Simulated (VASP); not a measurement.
# CrCl3: magnetic orders

Is CrCl3 a ferromagnet or an antiferromagnet at this level? The start is a computed cell from the Materials Project.

Method: PBE, DFT+U (Cr d 3.5 eV), spin-polarised, from parallel moments; plane waves and PAW (Cr_pv, Cl), in the first sound run; inputs show where later runs differ, in VASP 6.6.1.

Report form: the programs' logs are mostly left out.

### Step 1. Starting point

Symmetry: R-3, No. 148, trigonal system. Conventional cell: a = 5.996 Å, b = 5.996 Å, c = 17.885 Å, α = 90.00°, β = 90.00°, γ = 120.00°. Nearest to Cr lie 6 Cl at 2.35 Å. Cl has 2 Cr at 2.35 Å nearest. Farther neighbours and most contacts between anions are not listed.

As a file:

```cif
data_structure
_symmetry_space_group_name_H-M 'R-3:H'
_symmetry_Int_Tables_number 148
_cell_length_a 5.9961
_cell_length_b 5.9961
_cell_length_c 17.8852
_cell_angle_alpha 90.000
_cell_angle_beta 90.000
_cell_angle_gamma 120.000
_cell_volume 556.88
loop_
_atom_site_label
_atom_site_type_symbol
_atom_site_symmetry_multiplicity
_atom_site_Wyckoff_symbol
_atom_site_fract_x
_atom_site_fract_y
_atom_site_fract_z
_atom_site_occupancy
Cr1 Cr 6 c 0.33333 0.66667 0.33320 1
Cl1 Cl 18 f 0.31069 0.97765 0.25866 1
```

### Step 2. Magnetic order, 8 atoms, start order ferro

Each run starts from other signs of the moments at the same geometry and cutoff; gentle mixing helps it keep them. Any wave vector in a name is a fraction of the reciprocal vectors of the first cell as typed.

The input, INCAR:

```
SYSTEM = CrCl3
PREC = Normal
ENCUT = 350
EDIFF = 1E-06
NELM = 150
ISMEAR = -1
SIGMA = 0.1
LREAL = .FALSE.
ALGO = Normal
GGA = PE
NBANDS = 42
ISPIN = 2
MAGMOM = 3 3 0 0 0 0 0 0
LDAU = .TRUE.
LDAUTYPE = 2
LDAUL = 2 -1
LDAUU = 3.5 0
LDAUJ = 0 0
LDAUPRINT = 1
LASPH = .TRUE.
LMAXMIX = 4
LORBIT = 11
LWAVE = .FALSE.
LCHARG = .TRUE.
KPAR = 4
AMIX = 0.2
BMIX = 1E-04
AMIX_MAG = 0.8
BMIX_MAG = 1E-04
```

The input, POSCAR:

```
CrCl3
1.0
    2.9980550308      1.7309278791      5.9617363935
   -2.9980550308      1.7309278791      5.9617363935
    0.0000000000     -3.4618557582      5.9617363935
Cr Cl
2 6
Direct
    0.3334694100      0.3334694100      0.3334694100
    0.6665305900      0.6665305900      0.6665305900
    0.7189922000      0.0743753200      0.4306540800
    0.9256246800      0.5693459200      0.2810078000
    0.0743753200      0.4306540800      0.7189922000
    0.5693459200      0.2810078000      0.9256246800
    0.2810078000      0.9256246800      0.5693459200
    0.4306540800      0.7189922000      0.0743753200
```

The input, KPOINTS:

```
Automatic mesh
0
Gamma
6 6 6
0 0 0
```

Potentials, in the order of the species: Cr_pv and Cl (PBE family, release 64).

Command:

```
$ mpirun -np 4 vasp_std
```

The job ended after 78 s (4 MPI ranks of AMD EPYC 7R43, shared host; peak memory 1.3 GiB).

The magnetic state follows from one typed start and may not be the lowest. The gap is read on the k-mesh alone, so it is an upper bound where the band edges lie off the mesh.

Numbers from this step:

| Property | Result |
| --- | --- |
| electronic cycles | 18 |
| electrons | 66 |
| free energy (TOTEN) | -35.24 eV |
| Fermi energy | 2.225 eV |
| moment of the cell, from the last line of the log | 6 μB |
| metallic | no |
| gap on the k-mesh | 2.672 eV |
| least direct gap on the k-mesh | 2.696 eV |

Spin moment in the PAW sphere by atom:

| atom | spin moment in the PAW sphere (μB) |
| --- | --- |
| Cr1 | 3.02 |
| Cr2 | 3.02 |
| Cl3 | -0.05 |
| Cl4 | -0.05 |
| Cl5 | -0.05 |
| Cl6 | -0.05 |
| Cl7 | -0.05 |
| Cl8 | -0.05 |

Force by atom:

| atom | x (eV/Å) | y (eV/Å) | z (eV/Å) | size |
| --- | --- | --- | --- | --- |
| Cr1 | 0.000 | 0.000 | -0.008 | 0.008 |
| Cr2 | 0.000 | 0.000 | 0.008 | 0.008 |
| Cl3 | 0.090 | 0.144 | 0.270 | 0.319 |
| Cl4 | -0.080 | 0.149 | -0.270 | 0.319 |
| Cl5 | 0.080 | -0.149 | 0.270 | 0.319 |
| Cl6 | 0.169 | -0.006 | -0.270 | 0.319 |
| Cl7 | -0.090 | -0.144 | -0.270 | 0.319 |
| Cl8 | -0.169 | 0.006 | 0.270 | 0.319 |

Spin density in the ac plane of the conventional cell at fractional y = 0.000, with atoms of Cr and Cl within 0.2 Å of it.

Ten even steps from '_' (0.0 e/Å³) to '@' (2.7 e/Å³), each cell a mean:
```
__________________________________
__________________________________
__________________________________
__________________________________
__________________________________
__________________________________
..________________________________
@@++..________________________..##
##::__________________________::**
__________________________________
__________________________________
__________________________________
__________________________________
__________________________________
..________________________________
@@++..________________________..##
##::__________________________::++
__________________________________
__________________________________
__________________________________
__________________________________
__________________________________
__________________________________
__________________________________
```
Columns run along a (6.0 Å), rows up along c (17.9 Å), edges of the conventional cell, whose origin can differ from the input's. Atoms in or near the plane, at fractional coordinates: Cr at (0.00, 0.67), Cr at (0.00, 0.33), Cl at (0.31, 0.26), Cl at (0.64, 0.07), Cl at (0.36, 0.93), Cl at (0.67, 0.41), Cl at (0.69, 0.74), Cl at (0.33, 0.59).

Valence density in the ac plane of the conventional cell at fractional y = 0.000, with atoms of Cr and Cl within 0.2 Å of it. It is the smooth field of the valence electrons, not physical close to the nuclei.

Values in units of 1e0 e/Å³, 13 rows by 16 columns, each cell a mean:
```
0.0 0.0 0.1 0.4 1.0 1.0 1.0 1.0 0.4 0.1 0.1 0.0 0.0 0.0 0.0 0.0
0.0 0.0 0.1 0.3 0.7 0.9 0.9 0.7 0.3 0.1 0.0 0.0 0.0 0.0 0.0 0.0
0.0 0.0 0.0 0.0 0.0 0.0 0.0 0.0 0.1 0.3 0.6 0.6 0.4 0.2 0.1 0.0
1.4 0.6 0.2 0.1 0.1 0.0 0.0 0.1 0.5 1.2 1.3 1.2 1.3 0.7 0.4 1.0
6.9 3.3 0.7 0.5 0.7 0.7 0.6 0.3 0.1 0.1 0.1 0.1 0.2 0.3 1.7 5.6
0.1 0.1 0.3 0.9 1.3 1.1 1.3 0.7 0.2 0.1 0.0 0.0 0.1 0.1 0.1 0.1
0.0 0.0 0.0 0.0 0.1 0.1 0.1 0.0 0.0 0.1 0.1 0.1 0.1 0.0 0.0 0.0
0.1 0.1 0.1 0.1 0.0 0.0 0.0 0.1 0.5 1.2 1.3 1.3 1.3 0.6 0.2 0.1
7.5 3.6 0.6 0.2 0.2 0.2 0.2 0.1 0.2 0.3 0.5 0.5 0.4 0.4 1.8 6.1
0.6 0.3 0.4 1.1 1.5 1.3 1.5 0.8 0.2 0.1 0.0 0.0 0.1 0.1 0.2 0.5
0.0 0.0 0.1 0.2 0.3 0.4 0.3 0.1 0.1 0.0 0.0 0.0 0.0 0.0 0.0 0.0
0.0 0.0 0.0 0.0 0.0 0.0 0.1 0.2 0.6 1.0 0.9 1.0 0.6 0.2 0.0 0.0
0.0 0.0 0.0 0.0 0.0 0.1 0.1 0.2 0.6 0.9 0.9 1.0 0.6 0.2 0.0 0.0
```
Columns run along a (6.0 Å), rows up along c (17.9 Å), edges of the conventional cell, whose origin can differ from the input's. Atoms in or near the plane, at fractional coordinates: Cr at (0.00, 0.67), Cr at (0.00, 0.33), Cl at (0.31, 0.26), Cl at (0.64, 0.07), Cl at (0.36, 0.93), Cl at (0.67, 0.41), Cl at (0.69, 0.74), Cl at (0.33, 0.59).

The largest moment at the end is 3.02 μB, and the moments of the cell sum to 6.00 μB.

### Step 3. Magnetic order, 16 atoms, start order antiferro q=(0,1/2,1/2)

This step: PBE, DFT+U (Cr d 3.5 eV), spin-polarised, from moments of both signs; plane waves and PAW (Cr_pv, Cl) (VASP 6.6.1).

System of this step: CrCl3. Symmetry: R-3, No. 148, trigonal system. Conventional cell: a = 5.996 Å, b = 5.996 Å, c = 17.885 Å, α = 90.00°, β = 90.00°, γ = 120.00°. Nearest to Cr lie 6 Cl at 2.35 Å. Cl has 2 Cr at 2.35 Å nearest. Nearest to Cl lie 2 Cr at 2.35 Å. Nearest to Cl lie 2 Cr at 2.35 Å. Farther neighbours and most contacts between anions are not listed.

Changes to INCAR since step 2:

```diff
@@ -10,5 +10,5 @@
 GGA = PE
-NBANDS = 42
+NBANDS = 84
 ISPIN = 2
-MAGMOM = 3 3 0 0 0 0 0 0
+MAGMOM = 3 -3 -3 3 0 0 0 0 0 0 0 0 0 0 0 0
 LDAU = .TRUE.
```

The input, POSCAR:

```
CrCl3
1.0
    2.9980550308      1.7309278791      5.9617363935
   -5.9961100616      3.4618557582     11.9234727870
   -2.9980550308     -1.7309278791     11.9234727870
Cr Cl
4 12
Direct
    0.3334694100      0.0000000000      0.3334694100
    0.3334694100      0.5000000000      0.3334694100
    0.6665305900      0.0000000000      0.6665305900
    0.6665305900      0.5000000000      0.6665305900
    0.7189922000      0.8218606200      0.4306540800
    0.7189922000      0.3218606200      0.4306540800
    0.9256246800      0.1441690600      0.2810078000
    0.9256246800      0.6441690600      0.2810078000
    0.0743753200      0.8558309400      0.7189922000
    0.0743753200      0.3558309400      0.7189922000
    0.5693459200      0.6776915600      0.9256246800
    0.5693459200      0.1776915600      0.9256246800
    0.2810078000      0.1781393800      0.5693459200
    0.2810078000      0.6781393800      0.5693459200
    0.4306540800      0.3223084400      0.0743753200
    0.4306540800      0.8223084400      0.0743753200
```

The input, KPOINTS:

```
Automatic mesh
0
Gamma
6 3 6
0 0 0
```

Command:

```
$ mpirun -np 4 vasp_std
```

The job ended after 14 min (4 MPI ranks; peak memory 5.2 GiB; 55 min of CPU time).

Numbers from this step:

- electrons: 132
- free energy (TOTEN): -70.4506 eV
- Fermi energy: 2.194 eV
- gap on the k-mesh: 2.819 eV
- least direct gap on the k-mesh: 2.847 eV

Spin moment in the PAW sphere by atom:

| atom | spin moment in the PAW sphere (μB) |
| --- | --- |
| Cr1 | 3.01 |
| Cr2 | -3.01 |
| Cr3 | -3.01 |
| Cr4 | 3.01 |
| Cl5 | -0.05 |
| Cl6 | 0.05 |
| Cl7 | 0.00 |
| Cl8 | 0.00 |
| Cl9 | 0.00 |
| Cl10 | 0.00 |
| Cl11 | 0.05 |
| Cl12 | -0.05 |
| Cl13 | 0.05 |
| Cl14 | -0.05 |
| Cl15 | -0.05 |
| Cl16 | 0.05 |

Force by atom:

| atom | x (eV/Å) | y (eV/Å) | z (eV/Å) | size |
| --- | --- | --- | --- | --- |
| Cr1 | -0.006 | -0.003 | -0.016 | 0.017 |
| Cr2 | -0.006 | -0.003 | -0.016 | 0.017 |
| Cr3 | 0.006 | 0.003 | 0.016 | 0.017 |
| Cr4 | 0.006 | 0.003 | 0.016 | 0.017 |
| Cl5 | 0.077 | 0.145 | 0.268 | 0.315 |
| Cl6 | 0.077 | 0.145 | 0.268 | 0.315 |
| Cl7 | -0.087 | 0.164 | -0.291 | 0.345 |
| Cl8 | -0.087 | 0.164 | -0.291 | 0.345 |
| Cl9 | 0.087 | -0.164 | 0.291 | 0.345 |
| Cl10 | 0.087 | -0.164 | 0.291 | 0.345 |
| Cl11 | 0.163 | -0.016 | -0.267 | 0.314 |
| Cl12 | 0.163 | -0.016 | -0.267 | 0.314 |
| Cl13 | -0.077 | -0.145 | -0.268 | 0.315 |
| Cl14 | -0.077 | -0.145 | -0.268 | 0.315 |
| Cl15 | -0.163 | 0.016 | 0.267 | 0.314 |
| Cl16 | -0.163 | 0.016 | 0.267 | 0.314 |

Spin density in the ac plane at fractional y = 0.178, with atoms of Cl within 0.2 Å of it.

Values in units of 1e-2 e/Å³, 13 rows by 16 columns, each cell a mean:
```
 0.2  0.1  0.0  0.0  0.0  0.2  0.8  1.1 -1.0 -2.6 -1.4 -0.4 -0.1 -0.1 -0.1  0.0
-0.1  0.0 -0.1 -0.2 -0.1  0.0  0.1  0.5  0.7 -0.3  0.0  0.9  0.4  0.1 -0.1 -0.1
 0.0  0.1  0.2  0.1  0.0  0.0  0.0  0.0  0.0 -0.1 -0.3 -0.2  0.1  0.1  0.0  0.0
-0.1 -0.2 -0.1  0.1  0.1  0.0  0.0  0.1  0.0 -0.1 -0.1 -0.1  0.0  0.0  0.0  0.0
 0.0 -0.1 -0.7 -0.9  0.9  1.1  0.2 -0.2  0.0  0.1 -0.1 -0.1  0.0  0.0  0.0  0.0
 0.0  0.2  0.6  0.4 -0.5  2.7  3.1  0.1 -2.2 -2.9 -1.0  0.4  1.2  0.9  0.3  0.1
 0.1  0.0  0.0 -0.1 -0.9 -1.8 -0.1  0.7 -1.0 -5.2 -8.6 -6.0 -2.4 -0.3  0.4  0.3
 0.0  0.0  0.0 -0.1 -0.1 -0.1 -0.2 -0.1  0.0 -0.5 -2.1 -3.8 -3.6 -2.2 -1.0 -0.2
 0.0  0.1  0.1 -0.1 -0.4 -0.4 -0.2  0.0  0.0  0.0 -0.2 -0.4  0.0  1.6  1.5  0.2
-2.3 -0.5  1.2  2.0  1.1 -0.6 -1.3 -0.5  0.1  0.1  0.0 -0.4 -1.6 -2.7  0.1 -0.1
 1.4 -0.8  0.3  3.3  7.1  5.7  1.8 -0.1 -0.1  0.2  0.1  0.0 -0.1 -0.3  0.3  2.8
 0.6  0.6  0.2  0.6  2.4  5.7  6.0  3.6  1.2  0.1 -0.1  0.0  0.0  0.0  0.1  0.2
 0.1  0.1  0.0  0.0  0.0  0.1 -0.1 -0.8 -1.0 -0.4 -0.1  0.0  0.0  0.0  0.1  0.1
```
Columns run along a (6.9 Å), rows up along c (12.4 Å). Atoms in or near the plane, at fractional coordinates: Cl at (0.57, 0.93), Cl at (0.28, 0.57).

Valence density in the ac plane at fractional y = 0.178, with atoms of Cl within 0.2 Å of it. It is the smooth field of the valence electrons, not physical close to the nuclei.

Values in e/Å³, 13 rows by 16 columns, each cell a mean:
```
0.2 0.2 0.1 0.0 0.0 0.1 0.6 1.4 1.4 1.1 1.0 0.4 0.1 0.1 0.1 0.2
0.2 0.3 0.3 0.1 0.1 0.0 0.1 0.3 0.9 1.1 1.5 1.3 0.5 0.1 0.1 0.1
0.0 0.1 0.1 0.1 0.1 0.0 0.0 0.0 0.0 0.1 0.3 0.4 0.3 0.1 0.1 0.0
0.1 0.1 0.2 0.1 0.1 0.0 0.0 0.0 0.1 0.1 0.0 0.0 0.0 0.0 0.0 0.0
0.1 0.5 1.1 1.2 0.9 0.4 0.1 0.1 0.2 0.3 0.4 0.3 0.1 0.0 0.0 0.0
0.0 0.1 0.7 1.4 1.0 1.2 1.1 0.4 0.2 0.3 0.6 0.8 0.7 0.3 0.1 0.0
0.0 0.0 0.0 0.2 0.7 1.1 1.2 0.8 0.3 0.2 0.3 0.4 0.4 0.4 0.2 0.1
0.0 0.0 0.0 0.0 0.0 0.1 0.1 0.2 0.1 0.1 0.1 0.2 0.2 0.2 0.1 0.1
0.1 0.1 0.1 0.1 0.1 0.1 0.1 0.0 0.0 0.0 0.1 0.3 0.7 1.0 0.7 0.3
1.1 0.4 0.1 0.1 0.3 0.5 0.6 0.4 0.2 0.1 0.0 0.1 0.5 1.4 1.4 1.3
1.3 0.9 0.4 0.2 0.2 0.4 0.6 0.7 0.6 0.3 0.1 0.0 0.1 0.2 0.7 1.1
0.2 0.2 0.2 0.1 0.1 0.2 0.2 0.3 0.3 0.2 0.1 0.1 0.0 0.0 0.0 0.1
0.0 0.0 0.0 0.0 0.1 0.3 0.6 0.8 0.6 0.3 0.1 0.0 0.0 0.0 0.0 0.0
```
Columns run along a (6.9 Å), rows up along c (12.4 Å). Atoms in or near the plane, at fractional coordinates: Cl at (0.57, 0.93), Cl at (0.28, 0.57).

The largest moment at the end is 3.01 μB, and the moments of the cell sum to 0.00 μB.

### Step 4. Magnetic order, 16 atoms, start order antiferro q=(1/2,1/2,1/2)

Changes to INCAR since step 3:

```diff
@@ -12,3 +12,3 @@
 ISPIN = 2
-MAGMOM = 3 -3 -3 3 0 0 0 0 0 0 0 0 0 0 0 0
+MAGMOM = 3 -3 3 -3 0 0 0 0 0 0 0 0 0 0 0 0
 LDAU = .TRUE.
@@ -23,3 +23,3 @@
 LWAVE = .FALSE.
-LCHARG = .TRUE.
+LCHARG = .FALSE.
 KPAR = 4
```

The input, POSCAR:

```
CrCl3
1.0
    5.9961100616      3.4618557582     11.9234727870
    0.0000000000      3.4618557582     11.9234727870
    2.9980550308     -1.7309278791     11.9234727870
Cr Cl
4 12
Direct
    0.8332652950      0.3334694100      0.3334694100
    0.3332652950      0.3334694100      0.3334694100
    0.6667347050      0.6665305900      0.6665305900
    0.1667347050      0.6665305900      0.6665305900
    0.1069814000      0.0743753200      0.4306540800
    0.6069814000      0.0743753200      0.4306540800
    0.0376354800      0.5693459200      0.2810078000
    0.5376354800      0.5693459200      0.2810078000
    0.4623645200      0.4306540800      0.7189922000
    0.9623645200      0.4306540800      0.7189922000
    0.6813567200      0.2810078000      0.9256246800
    0.1813567200      0.2810078000      0.9256246800
    0.3930186000      0.9256246800      0.5693459200
    0.8930186000      0.9256246800      0.5693459200
    0.8186432800      0.7189922000      0.0743753200
    0.3186432800      0.7189922000      0.0743753200
```

The input, KPOINTS:

```
Automatic mesh
0
Gamma
3 6 6
0 0 0
```

Command:

```
$ mpirun -np 4 vasp_std
```

It took 12 min on 4 MPI ranks; peak memory 4 GiB; 48 min of CPU time.

Spin moment in the PAW sphere by atom:

| atom | spin moment in the PAW sphere (μB) |
| --- | --- |
| Cr1 | 2.99 |
| Cr2 | -2.99 |
| Cr3 | 2.99 |
| Cr4 | -2.99 |
| Cl5 | 0.00 |
| Cl6 | 0.00 |
| Cl7 | 0.00 |
| Cl8 | 0.00 |
| Cl9 | 0.00 |
| Cl10 | 0.00 |
| Cl11 | 0.00 |
| Cl12 | 0.00 |
| Cl13 | 0.00 |
| Cl14 | 0.00 |
| Cl15 | 0.00 |
| Cl16 | 0.00 |

The largest moment at the end is 2.99 μB, and the moments of the cell sum to 0.00 μB.

### Step 5. Magnetic order, 8 atoms, start order antiferro

System of this step: CrCl3. The structure is trigonal, space group R-3 (No. 148). Conventional cell: a = 5.996 Å, b = 5.996 Å, c = 17.885 Å, α = 90.00°, β = 90.00°, γ = 120.00°. Nearest to Cr lie 6 Cl at 2.35 Å. Cl has 2 Cr at 2.35 Å nearest. Farther neighbours and most contacts between anions are not listed.

Changes to INCAR since step 4:

```diff
@@ -10,5 +10,5 @@
 GGA = PE
-NBANDS = 84
+NBANDS = 42
 ISPIN = 2
-MAGMOM = 3 -3 3 -3 0 0 0 0 0 0 0 0 0 0 0 0
+MAGMOM = 3 -3 0 0 0 0 0 0
 LDAU = .TRUE.
```

The input, POSCAR:

```
CrCl3
1.0
    2.9980550308      1.7309278791      5.9617363935
   -2.9980550308      1.7309278791      5.9617363935
    0.0000000000     -3.4618557582      5.9617363935
Cr Cl
2 6
Direct
    0.3334694100      0.3334694100      0.3334694100
    0.6665305900      0.6665305900      0.6665305900
    0.7189922000      0.0743753200      0.4306540800
    0.9256246800      0.5693459200      0.2810078000
    0.0743753200      0.4306540800      0.7189922000
    0.5693459200      0.2810078000      0.9256246800
    0.2810078000      0.9256246800      0.5693459200
    0.4306540800      0.7189922000      0.0743753200
```

The input, KPOINTS:

```
Automatic mesh
0
Gamma
6 6 6
0 0 0
```

Command:

```
$ mpirun -np 4 vasp_std
```

Elapsed: 96 s, on 4 MPI ranks; peak memory 1.3 GiB; 6.3 min of CPU time.

The largest moment at the end is 2.99 μB, and the moments of the cell sum to 0.00 μB.

### Step 6. Magnetic order, 16 atoms, start order antiferro q=(0,0,1/2)

System of this step: CrCl3. It takes space group R-3 (No. 148, trigonal). Conventional cell: a = 5.996 Å, b = 5.996 Å, c = 17.885 Å, α = 90.00°, β = 90.00°, γ = 120.00°. Cr has 6 Cl at 2.35 Å nearest. Cl has 2 Cr at 2.35 Å nearest. Nearest to Cl lie 2 Cr at 2.35 Å. Nearest to Cl lie 2 Cr at 2.35 Å. Farther neighbours and most contacts between anions are not listed.

Changes to INCAR since step 5:

```diff
@@ -10,5 +10,5 @@
 GGA = PE
-NBANDS = 42
+NBANDS = 84
 ISPIN = 2
-MAGMOM = 3 -3 0 0 0 0 0 0
+MAGMOM = 3 -3 -3 3 0 0 0 0 0 0 0 0 0 0 0 0
 LDAU = .TRUE.
```

The input, POSCAR:

```
CrCl3
1.0
    2.9980550308      1.7309278791      5.9617363935
   -2.9980550308      1.7309278791      5.9617363935
    0.0000000000     -6.9237115164     11.9234727870
Cr Cl
4 12
Direct
    0.3334694100      0.3334694100      0.1667347050
    0.3334694100      0.3334694100      0.6667347050
    0.6665305900      0.6665305900      0.3332652950
    0.6665305900      0.6665305900      0.8332652950
    0.7189922000      0.0743753200      0.2153270400
    0.7189922000      0.0743753200      0.7153270400
    0.9256246800      0.5693459200      0.1405039000
    0.9256246800      0.5693459200      0.6405039000
    0.0743753200      0.4306540800      0.3594961000
    0.0743753200      0.4306540800      0.8594961000
    0.5693459200      0.2810078000      0.4628123400
    0.5693459200      0.2810078000      0.9628123400
    0.2810078000      0.9256246800      0.2846729600
    0.2810078000      0.9256246800      0.7846729600
    0.4306540800      0.7189922000      0.0371876600
    0.4306540800      0.7189922000      0.5371876600
```

The input, KPOINTS:

```
Automatic mesh
0
Gamma
6 6 3
0 0 0
```

Command:

```
$ mpirun -np 4 vasp_std
```

Wall time 12 min (4 MPI ranks); peak memory 4.5 GiB; 46 min of CPU time.

Spin moment in the PAW sphere by atom:

| atom | spin moment in the PAW sphere (μB) |
| --- | --- |
| Cr1 | 3.00 |
| Cr2 | -3.00 |
| Cr3 | -3.00 |
| Cr4 | 3.00 |
| Cl5 | 0.00 |
| Cl6 | 0.00 |
| Cl7 | 0.00 |
| Cl8 | 0.00 |
| Cl9 | 0.00 |
| Cl10 | 0.00 |
| Cl11 | 0.05 |
| Cl12 | -0.05 |
| Cl13 | 0.00 |
| Cl14 | 0.00 |
| Cl15 | -0.05 |
| Cl16 | 0.05 |

The largest moment at the end is 3.00 μB, and the moments of the cell sum to 0.00 μB.

[end of part 1 of 2]

[Lines on the potential files, build, host, timing and source positions are cut from VASP's logs without a mark.]

[Logs are printed without paths, hosts, clocks, repeated set-up lines and the standing remarks that a program may print on its own settings, such as how far it seeks lower states.]

[Hosts, paths, dates, database ids (printed as entryN), source tags and the programs' standing remarks are cut or masked in the printed files.]

[Runs that stopped without an error message from VASP are left out.]

[In band tables of VASP the shares of atoms and orbitals are scaled to a sum of 1 inside the atoms' spheres.]
